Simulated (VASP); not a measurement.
# YRh (P1) in VASP: further runs

YRh is run at these levels: r2SCAN; tasks: single point.

Everything below comes from runs of VASP 6.6.1. Logs are shortened: lines on timing, memory, paths and dates and some standing lists are left out, and cuts for length are marked.

## 1. The cell of the first run

The typed cell holds 8 atoms: a = 6.740 Å, b = 6.740 Å, c = 3.370 Å, α = 90.00°, β = 90.00°, γ = 90.00°.

## 2. Single point, r2SCAN

File POSCAR:

```
YRh
1.0
    6.7396190000      0.0000000000      0.0000000000
    0.0000000000      6.7396190000      0.0000000000
    0.0000000000      0.0000000000      3.3698090000
Y Rh
4 4
Direct
    0.2504635648      0.2486131634      0.5037054029
    0.2483110692      0.7488785345      0.5021171823
    0.7417454904      0.2478923512      0.4996271302
    0.7473222151      0.7446291845      0.5019978877
    0.0026005921      0.0034728966      0.0056608550
    0.0005338581      0.5056907520      0.0006415794
    0.5015149966      0.0021680751     -0.0087194853
    0.5017056602      0.5023211253      0.0040892525
```

File INCAR.step1:

```
PREC = Accurate ; ENCUT = 440
ISMEAR = -1 ; SIGMA = 0.1
LREAL = F ; LASPH = T
NELM = 120 ; NBANDS = 62
GGA = PE ; ALGO = Normal
EDIFF = 1E-5 ; LWAVE = T
LCHARG = F ; GGA_COMPAT = F
```

File INCAR.step2:

```
PREC = Accurate ; ENCUT = 440
EDIFF = 1E-6 ; ISMEAR = -1
SIGMA = 0.1 ; LREAL = F
LASPH = T ; NELM = 120
ALGO = Normal ; ISIF = 2
LWAVE = F ; LCHARG = F
METAGGA = R2SCAN ; LMIXTAU = T
NBANDS = 62 ; ISTART = 1
GGA_COMPAT = F
```

File KPOINTS:

```
Automatic mesh
0
Gamma
  1 1 2
```

Potentials or basis: VASP PAW PBE potentials, release 64 (Y_sv, Rh_pv).

Started as:

```sh
> cat potpaw_PBE.64/Y_sv/POTCAR potpaw_PBE.64/Rh_pv/POTCAR > POTCAR
> cp INCAR.step1 INCAR
> mpirun -np 1 vasp_std > vasp.out
> cp INCAR.step2 INCAR
> mpirun -np 1 vasp_std > vasp.out
```

OUTCAR:

```text
PREC = Accurate
   ENCUT = 440
   EDIFF = 1E-6
   ISMEAR = -1
   LREAL = F
   LASPH = T
   NELM = 120
   ISIF = 2
   METAGGA = R2SCAN
   ISTART = 1

 ion  position               nearest neighbor table
   1  0.250  0.249  0.504-   7 2.88   5 2.89   5 2.90   7 2.93   8 2.94   8 2.94   6 2.94   6 2.95
                             3 3.31   2 3.37   2 3.37   3 3.43
   2  0.248  0.749  0.502-   6 2.88   6 2.89   5 2.91   8 2.91   8 2.92   7 2.92   5 2.93   7 2.96
                             4 3.36   1 3.37   1 3.37   4 3.38
   3  0.742  0.248  0.500-   7 2.85   7 2.88   8 2.89   8 2.91   5 2.93   5 2.95   6 2.98   6 2.99
                             1 3.31   4 3.35   4 3.39   1 3.43
   4  0.747  0.745  0.502-   8 2.87   8 2.88   6 2.89   6 2.89   7 2.91   7 2.95   5 2.97   5 2.98
                             3 3.35   2 3.36   2 3.38   3 3.39
   5  0.003  0.003  0.006-   1 2.89   1 2.90   2 2.91   2 2.93   3 2.93   3 2.95   4 2.97   4 2.98
                             6 3.35   7 3.36
   6  0.001  0.506  0.001-   2 2.88   4 2.89   2 2.89   4 2.89   1 2.94   1 2.95   3 2.98   3 2.99
                             5 3.35   8 3.36
   7  0.502  0.002  0.991-   3 2.85   3 2.88   1 2.88   4 2.91   2 2.92   1 2.93   4 2.95   2 2.96
                             5 3.36
   8  0.502  0.502  0.004-   4 2.87   4 2.88   3 2.89   3 2.91   2 2.91   2 2.92   1 2.94   1 2.94
                             6 3.36

  LATTYP: Found a simple tetragonal cell.
 ALAT       =     6.7396190000
 C/A-ratio  =     0.4999999258

  Lattice vectors:

 A1 = (   6.7396190000,   0.0000000000,   0.0000000000)
 A2 = (   0.0000000000,   6.7396190000,   0.0000000000)
 A3 = (   0.0000000000,   0.0000000000,   3.3698090000)

Analysis of symmetry for initial positions (statically):
=====================================================================
 Subroutine PRICEL returns:
 Original cell was already a primitive cell.

 Routine SETGRP: Setting up the symmetry group for a
 simple tetragonal supercell.

 Subroutine GETGRP returns: Found  1 space group operations
 (whereof  1 operations were pure point group operations)
 out of a pool of 16 trial point group operations.

The static configuration has the point symmetry C_1 .

Analysis of symmetry for dynamics (positions and initial velocities):
=====================================================================
 Subroutine PRICEL returns:
 Original cell was already a primitive cell.

 Routine SETGRP: Setting up the symmetry group for a
 simple tetragonal supercell.

 Subroutine GETGRP returns: Found  1 space group operations
 (whereof  1 operations were pure point group operations)
 out of a pool of 16 trial point group operations.

The dynamic configuration has the point symmetry C_1 .

 Subroutine INISYM returns: Found  1 space group operations
 (whereof  1 operations are pure point group operations),
 and found     1 'primitive' translations

----------------------------------------------------------------------------------------

                                     Primitive cell

  volume of cell :     153.0650

  direct lattice vectors                    reciprocal lattice vectors
     6.739619000  0.000000000  0.000000000     0.148376340  0.000000000  0.000000000
     0.000000000  6.739619000  0.000000000     0.000000000  0.148376340  0.000000000
     0.000000000  0.000000000  3.369809000     0.000000000  0.000000000  0.296752724

  length of vectors
     6.739619000  6.739619000  3.369809000     0.148376340  0.148376340  0.296752724

  position of ions in fractional coordinates (direct lattice)
     0.250463565  0.248613163  0.503705403
     0.248311069  0.748878535  0.502117182
     0.741745490  0.247892351  0.499627130
     0.747322215  0.744629184  0.501997888
     0.002600592  0.003472897  0.005660855
     0.000533858  0.505690752  0.000641579
     0.501514997  0.002168075  0.991280515
     0.501705660  0.502321125  0.004089253

  ion indices of the primitive-cell ions
   primitive index   ion index
                 1           1
                 2           2
                 3           3
                 4           4
                 5           5
                 6           6
                 7           7
                 8           8

----------------------------------------------------------------------------------------

 KPOINTS: Automatic mesh

Automatic generation of k-mesh.
 Grid dimensions read from file:
 generate k-points for:    1    1    2

 Generating k-lattice:

  Cartesian coordinates                     Fractional coordinates (reciprocal lattice)
     0.148376340  0.000000000  0.000000000     1.000000000  0.000000000  0.000000000
     0.000000000  0.148376340  0.000000000     0.000000000  1.000000000  0.000000000
     0.000000000  0.000000000  0.148376362     0.000000000  0.000000000  0.500000000

  Length of vectors
     0.148376340  0.148376340  0.148376362

  Shift w.r.t. Gamma in fractional coordinates (k-lattice)
     0.000000000  0.000000000  0.000000000

 Subroutine IBZKPT returns following result:
 ===========================================

 Found      2 irreducible k-points:

 Following reciprocal coordinates:
            Coordinates               Weight
  0.000000  0.000000  0.000000      1.000000
  0.000000  0.000000  0.500000      1.000000
   k-points           NKPTS =      2   k-points in BZ     NKDIM =      2   number of bands    NBANDS=     62
   number of dos      NEDOS =    301   number of ions     NIONS =      8
   total plane-waves  NPLWV =  55296
   dimension x,y,z NGX =    48 NGY =   48 NGZ =   24
   dimension x,y,z NGXF=    96 NGYF=   96 NGZF=   48
   ions per type =               4   4
   NGX,Y,Z   is equivalent  to a cutoff of  11.84, 11.84, 11.84 a.u.
   NGXF,Y,Z  is equivalent  to a cutoff of  23.68, 23.68, 23.68 a.u.
 SYSTEM =  unknown system
   PREC   = accura    normal or accurate (medium, high low for compatibility)
   ISTART =      1    job   : 0-new  1-cont  2-samecut
   ICHARG =      0    charge: 1-file 2-atom 10-const
   ISPIN  =      1    spin polarized calculation?
   LNONCOLLINEAR =      F non collinear calculations
   LSORBIT =      F    spin-orbit coupling
   LASPH  =      T    aspherical Exc in radial PAW
   ENCUT  =  440.0 eV  32.34 Ry    5.69 a.u.  11.53 11.53  5.76*2*pi/ulx,y,z
   NELM   =    120;   NELMIN=  2; NELMDL=  0     # of ELM steps
   EDIFF  = 0.1E-05   stopping-criterion for ELM
   LREAL  =      F    real-space projection
[... 7 lines left out ...]
   TEBEG  =    0.0;   TEEND  =   0.0 temperature during run
   PSTRESS=    0.0 pullay stress
   NELECT =     104.0000    total number of electrons
   NUPDOWN=      -1.0000    fix difference up-down
   EMIN   =  10.00;   EMAX   =-10.00  energy-range for DOS
   EFERMI =   0.00;   METHOD = LEGACY
   ISMEAR =    -1;   SIGMA  =   0.10  broadening in eV -4-tet -1-fermi 0-gaus
   EFERMI_NEDOS =   21; number of points for ismear=-14 and -15
   IALGO  =     38    algorithm
   IMIX   =      4    mixing-type and parameters
     AMIX     =   0.40;   BMIX     =  1.00
     AMIX_MAG =   1.60;   BMIX_MAG =  1.00
  volume/ion in A,a.u.               =      19.13       129.12
  Fermi-wavevector in a.u.,A,eV,Ry     =   1.439220  2.719732 28.182498  2.071355
  Thomas-Fermi vector in A             =   2.558100
   LORBIT       =      0    0 simple, 1 ext, 2 COOP (PROOUT), +10 PAW based schemes
   METAGGA = R2SCAN    functional components
   LHFCALC =     F    Hartree Fock is set to
   AEXX    =    0.0000 exact exchange contribution
   IVDW    =     0    specifies the selected vdW correction
   LEPSILON=     F    determine dielectric tensor
   LRPA    =     F    only Hartree local field effects (RPA)
 non-spin polarized calculation
  energy-cutoff  :      440.00
  volume of cell :      153.07
 maximum number of plane-waves:      3212
 NGX is ok and might be reduce to    48
   NGX = 23   NGY = 23   NGZ = 11

 number of electron     103.9999996 magnetization

 Free energy of the ion-electron system (eV)
  ---------------------------------------------------
  ext. energy  EPLUGINS =         0.00000000
  ---------------------------------------------------
  free energy    TOTEN  =      -180.62396894 eV

  energy without entropy =     -180.33303072  energy(sigma->0) =     -180.47849983

 E-fermi :   7.4344     XC(G=0): -12.6663

 val. band max:        6.7072539765   @ k =   0.0000   0.0000   0.5000
 cond. band min:       7.5667721447   @ k =   0.0000   0.0000   0.5000
 fundamental gap:      0.8595181682
 Fermi energy:         7.4343888895

 k-point     1 :       0.0000    0.0000    0.0000
  band No.  band energies     occupation
      1     -39.9983      2.00000
      2     -39.9950      2.00000
      3     -39.9787      2.00000
      4     -39.9766      2.00000
      5     -39.9468      2.00000
      6     -39.9444      2.00000
[... 54 lines left out ...]
     61       9.6725      0.00000
     62       9.6816      0.00000

 k-point     2 :       0.0000    0.0000    0.5000
  band No.  band energies     occupation
      1     -39.9964      2.00000
      2     -39.9844      2.00000
      3     -39.9818      2.00000
      4     -39.9787      2.00000
      5     -39.9762      2.00000
      6     -39.9737      2.00000
[... 54 lines left out ...]
     61       9.6764      0.00000
     62       9.6869      0.00000

------------------------ aborting loop because EDIFF is reached ----------------------------------------

  FORCE on cell =-STRESS in cart. coord.  units (eV):
  Direction    XX          YY          ZZ          XY          YZ          ZX
  --------------------------------------------------------------------------------------
  -------------------------------------------------------------------------------------
  Total        5.0887551      5.0525159      5.0777278      0.0793355     -0.0050471      0.0001010
  in kB       53.2655176     52.8861911     53.1500921      0.8304287     -0.0528294      0.0010569
  external PRESSURE =      53.1006003 kB  Pullay stress =       0.0000000 kB

 VOLUME and BASIS-vectors are now :
 -----------------------------------------------------------------------------
  energy-cutoff  :      440.00
  volume of cell :      153.07
      direct lattice vectors                 reciprocal lattice vectors
     6.739619000  0.000000000  0.000000000     0.148376340  0.000000000  0.000000000
     0.000000000  6.739619000  0.000000000     0.000000000  0.148376340  0.000000000
     0.000000000  0.000000000  3.369809000     0.000000000  0.000000000  0.296752724

 POSITION                                       TOTAL-FORCE (eV/Angst)
 -----------------------------------------------------------------------------------
      1.68803      1.67556      1.69739        -0.335259     -0.069260     -0.027890
      1.67352      5.04716      1.69204        -0.130849     -0.061096      0.001841
      4.99908      1.67070      1.68365         0.351578     -0.107679      0.040476
      5.03667      5.01852      1.69164         0.038606      0.141571     -0.002740
      0.01753      0.02341      0.01908         0.085582      0.073196      0.246119
      0.00360      3.40816      0.00216        -0.026075      0.137632     -0.072173
      3.38002      0.01461      3.34043         0.004409     -0.010060     -0.382073
      3.38130      3.38545      0.01378         0.012007     -0.104304      0.196441
 -----------------------------------------------------------------------------------
    total drift:                                0.001794      0.001836      0.000524

  FREE ENERGIE OF THE ION-ELECTRON SYSTEM (eV)
  ---------------------------------------------------
  free  energy   TOTEN  =      -180.6239689361 eV

  energy  without entropy=     -180.3330307174  energy(sigma->0) =     -180.47849983
```

Run time: 6 min. Hardware: 1 thread of Intel Xeon 8259CL, shared host; peak memory 0.24 GiB.

What came out:

| Item | Value |
| --- | --- |
| Free energy | -180.6240 eV |
| Pressure | 5.3 GPa |
| Largest force | 0.382 eV/Å |
| Band gap on the k mesh | zero (filled and empty bands overlap) |

Forces on the atoms (eV/Å):
```
Y   -0.335 -0.069 -0.028
Y   -0.131 -0.061  0.002
Y    0.352 -0.108  0.040
Y    0.039  0.142 -0.003
Rh   0.086  0.073  0.246
Rh  -0.026  0.138 -0.072
Rh   0.004 -0.010 -0.382
Rh   0.012 -0.104  0.196
```

Caveat: the k points lie up to 0.93 Å⁻¹ apart, too coarse for converged energies, forces and pressures; the PAW data sets were made with another functional, which shifts forces and pressure a little.

(Part 1 of 2 ends here.)

The gap in the log of VASP goes by the Fermi energy; the results here count the filled bands.